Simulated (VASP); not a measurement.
# O in VASP: notebook, part 2 of 2

VASP 6.6.1.

### Step 3. Single point, PBE (strained and its atoms moved)

INCAR

```
  PREC = Accurate
  ENCUT = 520
  EDIFF = 1E-6
  ISMEAR = 0
  SIGMA = 0.1
  LREAL = F
  LASPH = T
  NELM = 100
  ALGO = Fast
  ISIF = 2
  LWAVE = F
  LCHARG = F
  GGA = PE
  NBANDS = 20
```

KPOINTS

```
Automatic mesh
0
Gamma
  18 18 6
```

POSCAR

```
O
1.0
    2.4776634944      0.0000000000      0.0000000000
   -1.2388317472      2.1457195281      0.0000000000
    0.0000000000      0.0000000000      7.7520503702
O
4
Direct
    0.3333333300      0.6666666700      0.3358488471
    0.6666666700      0.3333333300      0.6555222864
    0.6666666700      0.3333333300      0.8444777136
    0.3333333300      0.6666666700      0.1641511529
```

Potentials or basis: VASP PAW PBE potentials, release 64 (O).

Started as:

```
$ cat potpaw_PBE.64/O/POTCAR > POTCAR
$ mpirun -np 1 vasp_std > vasp.out
```

OUTCAR:

```text
PREC = Accurate
   ENCUT = 520
   EDIFF = 1E-6
   ISMEAR = 0
   LREAL = F
   LASPH = T
   NELM = 100
   ISIF = 2
   GGA = PE

 ion  position               nearest neighbor table
   1  0.333  0.667  0.336-   4 1.33
   2  0.667  0.333  0.656-   3 1.46
   3  0.667  0.333  0.844-   2 1.46
   4  0.333  0.667  0.164-   1 1.33

  LATTYP: Found a hexagonal cell.
 ALAT       =     2.4776634944
 C/A-ratio  =     3.1287745038

  Lattice vectors:

 A1 = (   2.4776634944,   0.0000000000,   0.0000000000)
 A2 = (  -1.2388317472,   2.1457195281,   0.0000000000)
 A3 = (   0.0000000000,   0.0000000000,   7.7520503702)

Analysis of symmetry for initial positions (statically):
=====================================================================
 Subroutine PRICEL returns:
 Original cell was already a primitive cell.

 Routine SETGRP: Setting up the symmetry group for a
 hexagonal supercell.

 Subroutine GETGRP returns: Found 12 space group operations
 (whereof  6 operations were pure point group operations)
 out of a pool of 24 trial point group operations.

The static configuration has the point symmetry C_3v.
 The point group associated with its full space group is D_3h.

Analysis of symmetry for dynamics (positions and initial velocities):
=====================================================================
 Subroutine PRICEL returns:
 Original cell was already a primitive cell.

 Routine SETGRP: Setting up the symmetry group for a
 hexagonal supercell.

 Subroutine GETGRP returns: Found 12 space group operations
 (whereof  6 operations were pure point group operations)
 out of a pool of 24 trial point group operations.

The dynamic configuration has the point symmetry C_3v.
[... 111 lines left out ...]
   ISYM   =      2    0-nonsym 1-usesym 2-fastsym
   POTIM  = 0.5000    time-step for ionic-motion
   TEBEG  =    0.0;   TEEND  =   0.0 temperature during run
   PSTRESS=    0.0 pullay stress
   NELECT =      24.0000    total number of electrons
   NUPDOWN=      -1.0000    fix difference up-down
   EMIN   =  10.00;   EMAX   =-10.00  energy-range for DOS
   EFERMI =   0.00;   METHOD = LEGACY
   ISMEAR =     0;   SIGMA  =   0.10  broadening in eV -4-tet -1-fermi 0-gaus
   EFERMI_NEDOS =   21; number of points for ismear=-14 and -15
   IALGO  =     68    algorithm
   IMIX   =      4    mixing-type and parameters
     AMIX     =   0.40;   BMIX     =  1.00
     AMIX_MAG =   1.60;   BMIX_MAG =  1.00
  volume/ion in A,a.u.               =      10.30        69.53
  Fermi-wavevector in a.u.,A,eV,Ry     =   1.367103  2.583450 25.428895  1.868971
  Thomas-Fermi vector in A             =   2.493185
   LORBIT       =      0    0 simple, 1 ext, 2 COOP (PROOUT), +10 PAW based schemes
   GGA     = PE    functional components
   LHFCALC =     F    Hartree Fock is set to
   AEXX    =    0.0000 exact exchange contribution
   IVDW    =     0    specifies the selected vdW correction
   LEPSILON=     F    determine dielectric tensor
   LRPA    =     F    only Hartree local field effects (RPA)
 non-spin polarized calculation
 RMM-DIIS sequential band-by-band and
 Gauss-broadening in eV      SIGMA  =   0.10
  energy-cutoff  :      520.00
  volume of cell :       41.21
 maximum number of plane-waves:      1128
   NGX =  9   NGY =  9   NGZ = 29

 number of electron      24.0000013 magnetization

 Free energy of the ion-electron system (eV)
  ---------------------------------------------------
  ext. energy  EPLUGINS =         0.00000000
  ---------------------------------------------------
  free energy    TOTEN  =       -17.74824163 eV

  energy without entropy =      -17.74039932  energy(sigma->0) =      -17.74432047

 E-fermi :   0.3381     XC(G=0): -10.1603

 val. band max:        0.3303886368   @ k =   0.2778   0.2222   0.0000
 cond. band min:       0.3411544956   @ k =   0.3333   0.1667   0.0000
 fundamental gap:      0.0107658588
 Fermi energy:         0.3381457297

 k-point     1 :       0.0000    0.0000    0.0000
  band No.  band energies     occupation
      1     -24.5379      2.00000
      2     -22.0785      2.00000
      3     -15.6463      2.00000
      4     -14.8401      2.00000
      5      -7.4246      2.00000
      6      -5.4004      2.00000
[... 541 lines left out ...]
     19      17.0369      0.00000
     20      17.5720      0.00000

 [... further k-points ...]
[... 5 lines left out ...]
  --------------------------------------------------------------------------------------
  -------------------------------------------------------------------------------------
  Total        1.1420171      1.1420171    -17.0145520      0.0000000     -0.0000000     -0.0000000
  in kB       44.3967652     44.3967652   -661.4533785      0.0000000     -0.0000000     -0.0000000
  external PRESSURE =    -190.8866160 kB  Pullay stress =       0.0000000 kB

 VOLUME and BASIS-vectors are now :
 -----------------------------------------------------------------------------
  energy-cutoff  :      520.00
  volume of cell :       41.21
      direct lattice vectors                 reciprocal lattice vectors
     2.477663494  0.000000000  0.000000000     0.403606060  0.233022067  0.000000000
    -1.238831747  2.145719528  0.000000000     0.000000000  0.466044134  0.000000000
     0.000000000  0.000000000  7.752050370     0.000000000  0.000000000  0.128998130

 POSITION                                       TOTAL-FORCE (eV/Angst)
 -----------------------------------------------------------------------------------
     -0.00000      1.43048      2.60352        -0.000000     -0.000000     -5.239345
      1.23883      0.71524      5.08164         0.000000      0.000000      7.683225
      1.23883      0.71524      6.54643         0.000000      0.000000     -7.683225
     -0.00000      1.43048      1.27251         0.000000     -0.000000      5.239345
 -----------------------------------------------------------------------------------
    total drift:                                0.000007     -0.000004      0.000001

  FREE ENERGIE OF THE ION-ELECTRON SYSTEM (eV)
  ---------------------------------------------------
  free  energy   TOTEN  =       -17.7482416305 eV

  energy  without entropy=      -17.7403993158  energy(sigma->0) =      -17.74432047
```

OSZICAR:

```text
N       E                     dE             d eps       ncg     rms          rms(c)
DAV:   1     0.116583140276E+03    0.11658E+03   -0.14063E+04  5936   0.116E+03
DAV:   2    -0.128275920307E+02   -0.12941E+03   -0.12519E+03  8004   0.263E+02
DAV:   3    -0.181678698013E+02   -0.53403E+01   -0.52877E+01  6928   0.511E+01
DAV:   4    -0.181969466375E+02   -0.29077E-01   -0.29073E-01  6828   0.429E+00
DAV:   5    -0.181970894476E+02   -0.14281E-03   -0.14281E-03  6736   0.276E-01    0.601E+00
RMM:   6    -0.180809071656E+02    0.11618E+00   -0.33496E-01  6676   0.358E+00    0.542E+00
RMM:   7    -0.178276180852E+02    0.25329E+00   -0.14150E-01  6366   0.255E+00    0.306E+00
RMM:   8    -0.177478278818E+02    0.79790E-01   -0.13733E-01  6187   0.253E+00    0.467E-01
RMM:   9    -0.177481145076E+02   -0.28663E-03   -0.76810E-03  6533   0.786E-01    0.101E-01
RMM:  10    -0.177482244252E+02   -0.10992E-03   -0.68990E-04  6784   0.241E-01    0.313E-02
RMM:  11    -0.177482384022E+02   -0.13977E-04   -0.58750E-05  6943   0.707E-02    0.673E-03
RMM:  12    -0.177482414854E+02   -0.30832E-05   -0.80888E-06  6313   0.255E-02    0.229E-03
RMM:  13    -0.177482416305E+02   -0.14508E-06   -0.13201E-06  5032   0.906E-03
   1 F= -.17748242E+02 E0= -.17744320E+02  d E =-.784231E-02
```

It took 40 s on 1 thread of Intel Xeon 6975P-C (Granite Rapids), shared host; peak memory 0.19 GiB.

Results:

```yaml
Free_energy: -17.7482 eV
Pressure: -19.1 GPa
Largest_force: 7.683 eV/Å
Band_gap_on_the_k_mesh: zero (bands 12 and 13 overlap by 2.52 eV)
```

Forces in eV/Å, atoms in the order of the input:
```
O    0.000  0.000 -5.239
O    0.000  0.000  7.683
O    0.000  0.000 -7.683
O    0.000  0.000  5.239
```

Stress tensor (GPa, compression positive):
```
  4.44   0.00   0.00
  0.00   4.44   0.00
  0.00   0.00 -66.15
```

Levels at points of the mesh, in eV from the Fermi level:
| k point | band 9 | band 10 | band 11 | band 12 | band 13 | band 14 | band 15 | band 16 |
| --- | --- | --- | --- | --- | --- | --- | --- | --- |
| (0.00, 0.00, 0.00) | -1.68 | -1.68 | 1.34 | 1.34 | 1.42 | 1.42 | 3.38 | 6.80 |
| (0.50, 0.00, 0.00) | -4.12 | -2.61 | -2.41 | -2.06 | 0.57 | 0.79 | 4.84 | 7.21 |
| (0.00, 0.00, 0.50) | -1.68 | -1.68 | 1.38 | 1.38 | 1.38 | 1.38 | 4.00 | 6.11 |
| (0.50, 0.00, 0.50) | -4.11 | -2.62 | -2.21 | -2.13 | 0.67 | 0.69 | 4.83 | 7.11 |

Caveat: the cell differs from its parent crystal (strained and its atoms moved); spin is off for a triplet molecule; the stress differs along the axes, from -66 to 4 GPa; this functional lacks dispersion, which holds the molecules together, so the pressure and a relaxed volume are unreliable; forces of over 1 eV/Å act on the atoms, so gaps and moduli don't describe the material at rest.

### Step 4. Single point, PBE (strained and its atoms moved)

INCAR

```
PREC = Accurate
ENCUT = 520
EDIFF = 1E-6
ISMEAR = 0
SIGMA = 0.1
LREAL = False
LASPH = True
NELM = 100
ALGO = Fast
ISIF = 2
LWAVE = False
LCHARG = False
GGA = PE
NBANDS = 20
```

KPOINTS

```
Automatic mesh
0
Gamma
  21 21 6
```

POSCAR

```
O
1.0
    2.4694039605      0.0000000000      0.0000000000
   -1.2347019803      2.1385665620      0.0000000000
    0.0000000000      0.0000000000      7.7258177541
O
4
Direct
    0.3333333300      0.6666666700      0.3152948277
    0.6666666700      0.3333333300      0.6847051723
    0.6666666700      0.3333333300      0.8152948277
    0.3333333300      0.6666666700      0.1847051723
```

Started as:

```
$ cat potpaw_PBE.64/O/POTCAR > POTCAR
$ mpirun -np 1 vasp_std > vasp.out
```

Run time: 56 s. Hardware: 1 thread of Intel Xeon 6975P-C (Granite Rapids), shared host; peak memory 0.21 GiB.

Results (log left out):

| Quantity | Value |
| --- | --- |
| Free energy | -12.8797 eV |
| Pressure | 102.2 GPa |
| Largest force | 38.232 eV/Å |
| Band gap on the k mesh | zero (bands 12 and 13 overlap by 2.66 eV) |

Forces in eV/Å, atoms in the order of the input:
```
O     0.000   0.000  38.232
O     0.000   0.000 -38.232
O     0.000   0.000  38.232
O     0.000   0.000 -38.232
```

Stress tensor (GPa, compression positive):
```
  1.51   0.00   0.00
  0.00   1.51   0.00
  0.00   0.00 303.43
```

Levels at points of the mesh, in eV from the Fermi level:
```
           k point  band 10  band 11  band 12  band 13  band 14  band 15
(0.00, 0.00, 0.00)   -10.12     1.45     1.45     1.48     1.48     6.72
(0.00, 0.00, 0.50)   -10.12     1.46     1.46     1.46     1.46     7.50
```

Caveat: the cell differs from its parent crystal (strained and its atoms moved); the standard files for N, O and F lose accuracy on very short bonds; spin is off for a triplet molecule; the stress differs along the axes, from 2 to 303 GPa; this functional lacks dispersion, which holds the molecules together, so the pressure and a relaxed volume are unreliable; forces of over 1 eV/Å act on the atoms, so gaps and moduli don't describe the material at rest.

### Step 5. Overview

```csv
cell,k mesh,gap on the mesh (eV),pressure (GPa),largest force (eV/Å)
"a = 2.384, b = 2.384, c = 7.453 Å, angles 90.0, 90.0, 120.0°, 4 atoms, atomic positions A",21 × 21 × 6,none,-18.6,7.71
"a = 2.478, b = 2.478, c = 7.752 Å, angles 90.0, 90.0, 120.0°, 4 atoms, atomic positions B",18 × 18 × 6,none,-19.1,7.68
"a = 2.469, b = 2.469, c = 7.726 Å, angles 90.0, 90.0, 120.0°, 4 atoms, atomic positions C",21 × 21 × 6,none,102.2,38.23
```

Alike in all rows: task single point; level PBE; potentials or basis VASP PAW PBE potentials, release 64 (O); no spin polarisation; cutoff (eV) 520; smearing gaussian 0.1 eV.

Caveats: this functional lacks dispersion, which holds the molecules together, so the pressure and a relaxed volume are unreliable; forces of over 1 eV/Å act on the atoms, so gaps and moduli don't describe the material at rest; spin is off for a triplet molecule (at least some runs); the stress differs along the axes, from -87 to 15 GPa (at least some runs); the stress differs along the axes, from -66 to 4 GPa (at least some runs); the standard files for N, O and F lose accuracy on very short bonds (at least some runs); the stress differs along the axes, from 2 to 303 GPa (at least some runs).

Total energies depend on the potentials used, so only differences within one code and one set of settings carry meaning.
